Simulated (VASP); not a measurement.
# Ba3SnS4 (P4/mmm) in VASP: notebook, part 3 of 3

VASP 6.6.1.

### 4 Single point, r2SCAN+D4

This run uses another cell than the first one, of 29.24 Å³/atom.

The input, POSCAR:

```
Ba3SnS4
1.0
    0.0000000000      6.3325770000      0.0000000000
    0.0000000000      0.0000000000      6.3325770000
    5.8325770000      0.0000000000      0.0000000000
Ba Sn S
3 1 4
Direct
    0.0000000000      0.5000000000      0.0214313502
    0.5000000000      0.0000000000      0.0214313502
    0.0000000000      0.0000000000      0.5214313502
    0.5000000000      0.5000000000      0.5214313502
    0.0000000000      0.0000000000      0.0214313502
    0.5000000000      0.0000000000      0.5214313502
    0.0000000000      0.5000000000      0.5214313502
    0.5000000000      0.5000000000      0.0214313502
```

The input, INCAR.step1:

```
SYSTEM = Ba3SnS4
PREC = Accurate ; ENCUT = 520
ISMEAR = 0 ; SIGMA = 0.01
LREAL = .False. ; LASPH = .True.
NELM = 100 ; NBANDS = 44
GGA = PE ; ALGO = Normal
EDIFF = 1E-4 ; LWAVE = .True.
LCHARG = .False.
```

The input, INCAR.step2:

```
SYSTEM = Ba3SnS4
PREC = Accurate ; ENCUT = 520
EDIFF = 1E-6 ; ISMEAR = 0
SIGMA = 0.01 ; LREAL = .False.
LASPH = .True. ; NELM = 100
ALGO = Normal ; ISIF = 2
LWAVE = .False. ; LCHARG = .True.
METAGGA = R2SCAN ; LMIXTAU = .True.
IVDW = 13 ; VDW_S6 = 1.0
VDW_S8 = 0.6018749 ; VDW_A1 = 0.51559235
VDW_A2 = 5.77342911 ; LELF = .True.
LVHAR = .True. ; NBANDS = 44
ISTART = 1
```

The input, KPOINTS:

```
Automatic mesh
0
Gamma
  4 4 4
  0 0 0
```

Potentials or basis: VASP PAW PBE potentials, release 64 (Ba_sv, Sn_d, S).

Command:

```console
$ cat potpaw_PBE.64/Ba_sv/POTCAR potpaw_PBE.64/Sn_d/POTCAR potpaw_PBE.64/S/POTCAR > POTCAR
$ cp INCAR.step1 INCAR
$ mpirun -np 1 vasp_std > vasp.out
$ cp INCAR.step2 INCAR
$ mpirun -np 1 vasp_std > vasp.out
```

OUTCAR:

```text
SYSTEM = Ba3SnS4
   PREC = Accurate
   ENCUT = 520
   EDIFF = 1E-6
   ISMEAR = 0
   LREAL = .False.
   LASPH = .True.
   NELM = 100
   ISIF = 2
   METAGGA = R2SCAN
   IVDW = 13
   ISTART = 1

 ion  position               nearest neighbor table
   1  0.000  0.500  0.021-   7 2.92   7 2.92   8 3.17   5 3.17   5 3.17   8 3.17   3 4.30   3 4.30
                             3 4.30   3 4.30   2 4.48   2 4.48   2 4.48   2 4.48
   2  0.500  0.000  0.021-   6 2.92   6 2.92   8 3.17   5 3.17   8 3.17   5 3.17   3 4.30   3 4.30
                             3 4.30   3 4.30   1 4.48   1 4.48   1 4.48   1 4.48
   3  0.000  0.000  0.521-   5 2.92   5 2.92   7 3.17   6 3.17   7 3.17   6 3.17   2 4.30   2 4.30
                             1 4.30   1 4.30   1 4.30   2 4.30   1 4.30   2 4.30
   4  0.500  0.500  0.521-   8 2.92   8 2.92   6 3.17   7 3.17   6 3.17   7 3.17
   5  0.000  0.000  0.021-   3 2.92   3 2.92   1 3.17   2 3.17   1 3.17   2 3.17
   6  0.500  0.000  0.521-   2 2.92   2 2.92   4 3.17   3 3.17   4 3.17   3 3.17
   7  0.000  0.500  0.521-   1 2.92   1 2.92   4 3.17   3 3.17   3 3.17   4 3.17
   8  0.500  0.500  0.021-   4 2.92   4 2.92   1 3.17   2 3.17   2 3.17   1 3.17

  LATTYP: Found a simple tetragonal cell.
 ALAT       =     6.3325770000
 C/A-ratio  =     0.9210432025

  Lattice vectors:

 A1 = (   0.0000000000,   6.3325770000,   0.0000000000)
 A2 = (   0.0000000000,   0.0000000000,   6.3325770000)
 A3 = (   5.8325770000,   0.0000000000,   0.0000000000)

Analysis of symmetry for initial positions (statically):
=====================================================================
 Subroutine PRICEL returns:
 Original cell was already a primitive cell.

 Routine SETGRP: Setting up the symmetry group for a
 simple tetragonal supercell.

 Subroutine GETGRP returns: Found 16 space group operations
 (whereof  8 operations were pure point group operations)
 out of a pool of 16 trial point group operations.

The static configuration has the point symmetry C_4v.
 The point group associated with its full space group is D_4h.

Analysis of symmetry for dynamics (positions and initial velocities):
=====================================================================
[... 145 lines left out ...]
   LEPSILON=     F    determine dielectric tensor
   LRPA    =     F    only Hartree local field effects (RPA)
 non-spin polarized calculation
 Gauss-broadening in eV      SIGMA  =   0.01
  energy-cutoff  :      520.00
  volume of cell :      233.90
 maximum number of plane-waves:      6324
 NGX is ok and might be reduce to    48
   NGX = 23   NGY = 23   NGZ = 21

 number of electron      68.0000009 magnetization

 Free energy of the ion-electron system (eV)
  ---------------------------------------------------
  ext. energy  EPLUGINS =         0.00000000
  ---------------------------------------------------
  free energy    TOTEN  =      -150.03969061 eV

  energy without entropy =     -150.03969061  energy(sigma->0) =     -150.03969061

 E-fermi :   3.4850     XC(G=0):  -9.5595

 val. band max:        3.4300763309   @ k =   0.5000   0.5000   0.5000
 cond. band min:       4.1271712253   @ k =   0.5000   0.5000   0.5000
 fundamental gap:      0.6970948943
 Fermi energy:         3.4850057669

 k-point     1 :       0.0000    0.0000    0.0000
  band No.  band energies     occupation
      1     -24.2662      2.00000
      2     -24.2033      2.00000
      3     -24.1689      2.00000
      4     -19.0258      2.00000
      5     -19.0196      2.00000
      6     -18.9942      2.00000
[... 835 lines left out ...]
     43       9.5379      0.00000
     44       9.5424      0.00000

------------------------ aborting loop because EDIFF is reached ----------------------------------------

  DFT-D4 for vdW energy calculation

  Edisp (eV):   -0.77494

  FORCE on cell =-STRESS in cart. coord.  units (eV):
  Direction    XX          YY          ZZ          XY          YZ          ZX
  --------------------------------------------------------------------------------------
  -------------------------------------------------------------------------------------
  Total      19.25042     1.15311     1.15311     0.00000     0.00000    -0.00000
  in kB     131.86495     7.89875     7.89875     0.00000     0.00000    -0.00000
  external pressure =       49.22 kB  Pullay stress =        0.00 kB

 VOLUME and BASIS-vectors are now :
 -----------------------------------------------------------------------------
  energy-cutoff  :      520.00
  volume of cell :      233.90
      direct lattice vectors                 reciprocal lattice vectors
     0.000000000  6.332577000  0.000000000     0.000000000  0.157913595  0.000000000
     0.000000000  0.000000000  6.332577000     0.000000000  0.000000000  0.157913595
     5.832577000  0.000000000  0.000000000     0.171450801  0.000000000  0.000000000

 POSITION                                       TOTAL-FORCE (eV/Angst)
 -----------------------------------------------------------------------------------
      0.12500      0.00000      3.16629        -0.000000     -0.000000     -0.000000
      0.12500      3.16629      0.00000        -0.000000     -0.000000     -0.000000
      3.04129      0.00000      0.00000        -0.000000     -0.000000     -0.000000
      3.04129      3.16629      3.16629         0.000000     -0.000000      0.000000
      0.12500      0.00000      0.00000        -0.000000     -0.000000     -0.000000
      3.04129      3.16629      0.00000         0.000000      0.000000     -0.000000
      3.04129      0.00000      3.16629         0.000000     -0.000000     -0.000000
      0.12500      3.16629      3.16629         0.000000     -0.000000     -0.000000
 -----------------------------------------------------------------------------------
    total drift:                                0.000029      0.000000      0.000000

  FREE ENERGIE OF THE ION-ELECTRON SYSTEM (eV)
  ---------------------------------------------------
  free  energy   TOTEN  =      -150.8146276111 eV

  energy  without entropy=     -150.8146276111  energy(sigma->0) =     -150.81462761
```

OUTCAR.step1:

```text
SYSTEM = Ba3SnS4
   PREC = Accurate
   ENCUT = 520
   ISMEAR = 0
   LREAL = .False.
   LASPH = .True.
   NELM = 100
[... 1087 lines left out ...]
      3.04129      3.16629      0.00000        -0.000000      0.000000      0.000000
      3.04129      0.00000      3.16629        -0.000000      0.000000      0.000000
      0.12500      3.16629      3.16629        -0.000000      0.000000      0.000000
 -----------------------------------------------------------------------------------
    total drift:                                0.000006      0.000000      0.000000

  FREE ENERGIE OF THE ION-ELECTRON SYSTEM (eV)
  ---------------------------------------------------
  free  energy   TOTEN  =       -38.3452950650 eV

  energy  without entropy=      -38.3452950650  energy(sigma->0) =      -38.34529507
```

OSZICAR.step1:

```text
N       E                     dE             d eps       ncg     rms          rms(c)
DAV:   1     0.613002897778E+03    0.61300E+03   -0.29391E+04  1584   0.150E+03
DAV:   2     0.471912769129E+02   -0.56581E+03   -0.53866E+03  1800   0.344E+02
DAV:   3    -0.356749243855E+02   -0.82866E+02   -0.80346E+02  1960   0.138E+02
DAV:   4    -0.408895130487E+02   -0.52146E+01   -0.51856E+01  2380   0.329E+01
DAV:   5    -0.410743384152E+02   -0.18483E+00   -0.18465E+00  2344   0.548E+00    0.114E+01
DAV:   6    -0.385147145795E+02    0.25596E+01   -0.56185E+00  1912   0.868E+00    0.727E+00
DAV:   7    -0.383466861706E+02    0.16803E+00   -0.16833E+00  2120   0.437E+00    0.440E+00
DAV:   8    -0.383353376213E+02    0.11349E-01   -0.21557E-01  1984   0.197E+00    0.193E+00
DAV:   9    -0.383434243355E+02   -0.80867E-02   -0.40219E-02  1984   0.101E+00    0.341E-01
DAV:  10    -0.383441742778E+02   -0.74994E-03   -0.66378E-03  2080   0.306E-01    0.202E-01
DAV:  11    -0.383452418963E+02   -0.10676E-02   -0.17643E-03  1880   0.198E-01    0.825E-02
DAV:  12    -0.383452950650E+02   -0.53169E-04   -0.51908E-04  1744   0.982E-02
   1 F= -.38345295E+02 E0= -.38345295E+02  d E =-.105040E-17
```

Wall time 5.4 min (1 thread of Intel Xeon 6975P-C (Granite Rapids), shared host); peak memory 0.46 GiB.

Results:

```
Free energy                : -150.8146 eV
Pressure                   : 4.9 GPa
Band gap on the k mesh     : 0.70 eV
Dispersion energy per atom : -0.097 eV
```

Caveat: the stress differs along the axes, from 1 to 13 GPa; semilocal functionals underestimate gaps, and a narrow one can read as zero; the PAW data sets were made with another functional, which shifts forces and pressure a little; spin-orbit coupling is left out, which moves the levels of the heavy elements.

### 5 Overview

| level | potentials or basis | cell | k mesh | gap on the mesh (eV) | pressure (GPa) |
| --- | --- | --- | --- | --- | --- |
| LDA | VASP PAW LDA potentials, release 64 (Ba_sv, Sn_d, S) | a = 6.333, b = 6.333, c = 6.933 Å, 8 atoms | 2 × 2 × 2 | 0.70 | -4.2 |
| LDA | VASP PAW LDA potentials, release 64 (Ba_sv, Sn_d, S) | a = 6.333, b = 6.333, c = 7.933 Å, 8 atoms | 4 × 4 × 4 | 0.62 | -5.6 |
| r2SCAN+D4 | VASP PAW PBE potentials, release 64 (Ba_sv, Sn_d, S) | a = 6.333, b = 6.333, c = 5.833 Å, 8 atoms | 4 × 4 × 4 | 0.70 | 4.9 |

Alike in all rows: task single point; no spin polarisation; cutoff (eV) 520; smearing gaussian 0.01 eV.

Caveats: some runs use coarse meshes; semilocal functionals underestimate gaps, and a narrow one can read as zero; spin-orbit coupling is left out, which moves the levels of the heavy elements; the cell stands under tension (at least some runs); the stress differs along the axes, from 1 to 13 GPa (at least some runs); the PAW data sets were made with another functional, which shifts forces and pressure a little (at least some runs).

Total energies depend on the potentials used, so only differences within one code and one set of settings carry meaning.
